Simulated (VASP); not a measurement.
Here is a VASP 6.6.1 calculation.

Contents of INCAR:

```
SYSTEM = TaReSi
PREC = Accurate ; ENCUT = 600
EDIFF = 1E-6 ; ISMEAR = 1
SIGMA = 0.1 ; LREAL = .FALSE.
LASPH = .TRUE. ; NELM = 80
ALGO = Normal ; ISIF = 3
LWAVE = .FALSE. ; LCHARG = .FALSE.
IBRION = 2 ; NSW = 90
EDIFFG = -0.01 ; KPAR = 8
```

Contents of KPOINTS:

```
Automatic mesh
0
G
  8 8 8
  0 0 0
```

The input POSCAR:

```
TaReSi
1.0
   -3.4751043850      5.7093285600      3.3168047950
    3.4751043850     -5.7093285600      3.3168047950
    3.4751043850      5.7093285600     -3.3168047950
Ta Si Re
6 6 6
Direct
    0.9037963900      0.4587624300      0.9450339600
    0.5137284600      0.9587624300      0.0549660400
    0.5006247800      0.4666210500      0.5340037300
    0.9326173200      0.9666210500      0.4659962700
    0.0893175300      0.8418090300      0.7475085000
    0.0943005400      0.3418090300      0.2524915100
    0.4632697600      0.2406586700      0.7226111000
    0.5180475700      0.7406586700      0.2773889000
    0.1738993500      0.5106714300      0.6720889700
    0.8385824600      0.5018103800      0.3279110300
    0.1738993500      0.0018103800      0.1632279200
    0.8385824600      0.0106714300      0.8367720800
    0.7548829200      0.2548829200      0.5000000000
    0.7548829200      0.7548829200      0.0000000000
    0.2495347800      0.4116365600      0.9074942300
    0.5041423300      0.3420405400      0.0925057700
    0.2495347800      0.8420405400      0.3378982200
    0.5041423300      0.9116365600      0.6621017800
```

Potentials or basis: VASP PAW LDA potentials, release 64 (Ta_pv, Si, Re).

Launch:

```sh
$ cat potpaw_LDA.64/Ta_pv/POTCAR potpaw_LDA.64/Si/POTCAR potpaw_LDA.64/Re/POTCAR > POTCAR
$ mpirun -np 8 vasp_std > vasp.out
```

Task: What does it give for the relaxed volume?

Result: 14.56 Å³/atom.

Task: Predict the band gap on the k mesh.

Result: None (metal or under the smearing width).

Forces in eV/Å, atoms in the order of the input:
```
Ta   0.000  0.009  0.000
Ta   0.000 -0.009  0.000
Ta   0.000  0.004 -0.002
Ta   0.000 -0.004 -0.002
Ta   0.000  0.004  0.004
Ta   0.000 -0.004  0.004
Si   0.000  0.002  0.001
Si   0.000 -0.002  0.001
Si  -0.008 -0.001 -0.002
Si   0.008  0.001 -0.002
Si   0.008 -0.001 -0.002
Si  -0.008  0.001 -0.002
Re   0.000  0.000  0.004
Re   0.000  0.000  0.004
Re   0.000  0.002 -0.001
Re   0.000 -0.002 -0.001
Re   0.000  0.002 -0.001
Re   0.000 -0.002 -0.001
```

The run has no spin-orbit coupling, so splittings on Re, Ta are missing.

The LDA cell relaxation behind this (18 atoms in its input) took 43 min of wall time on 8 MPI ranks of Intel Xeon 6975P-C (Granite Rapids). The host was shared, so the time is rough.
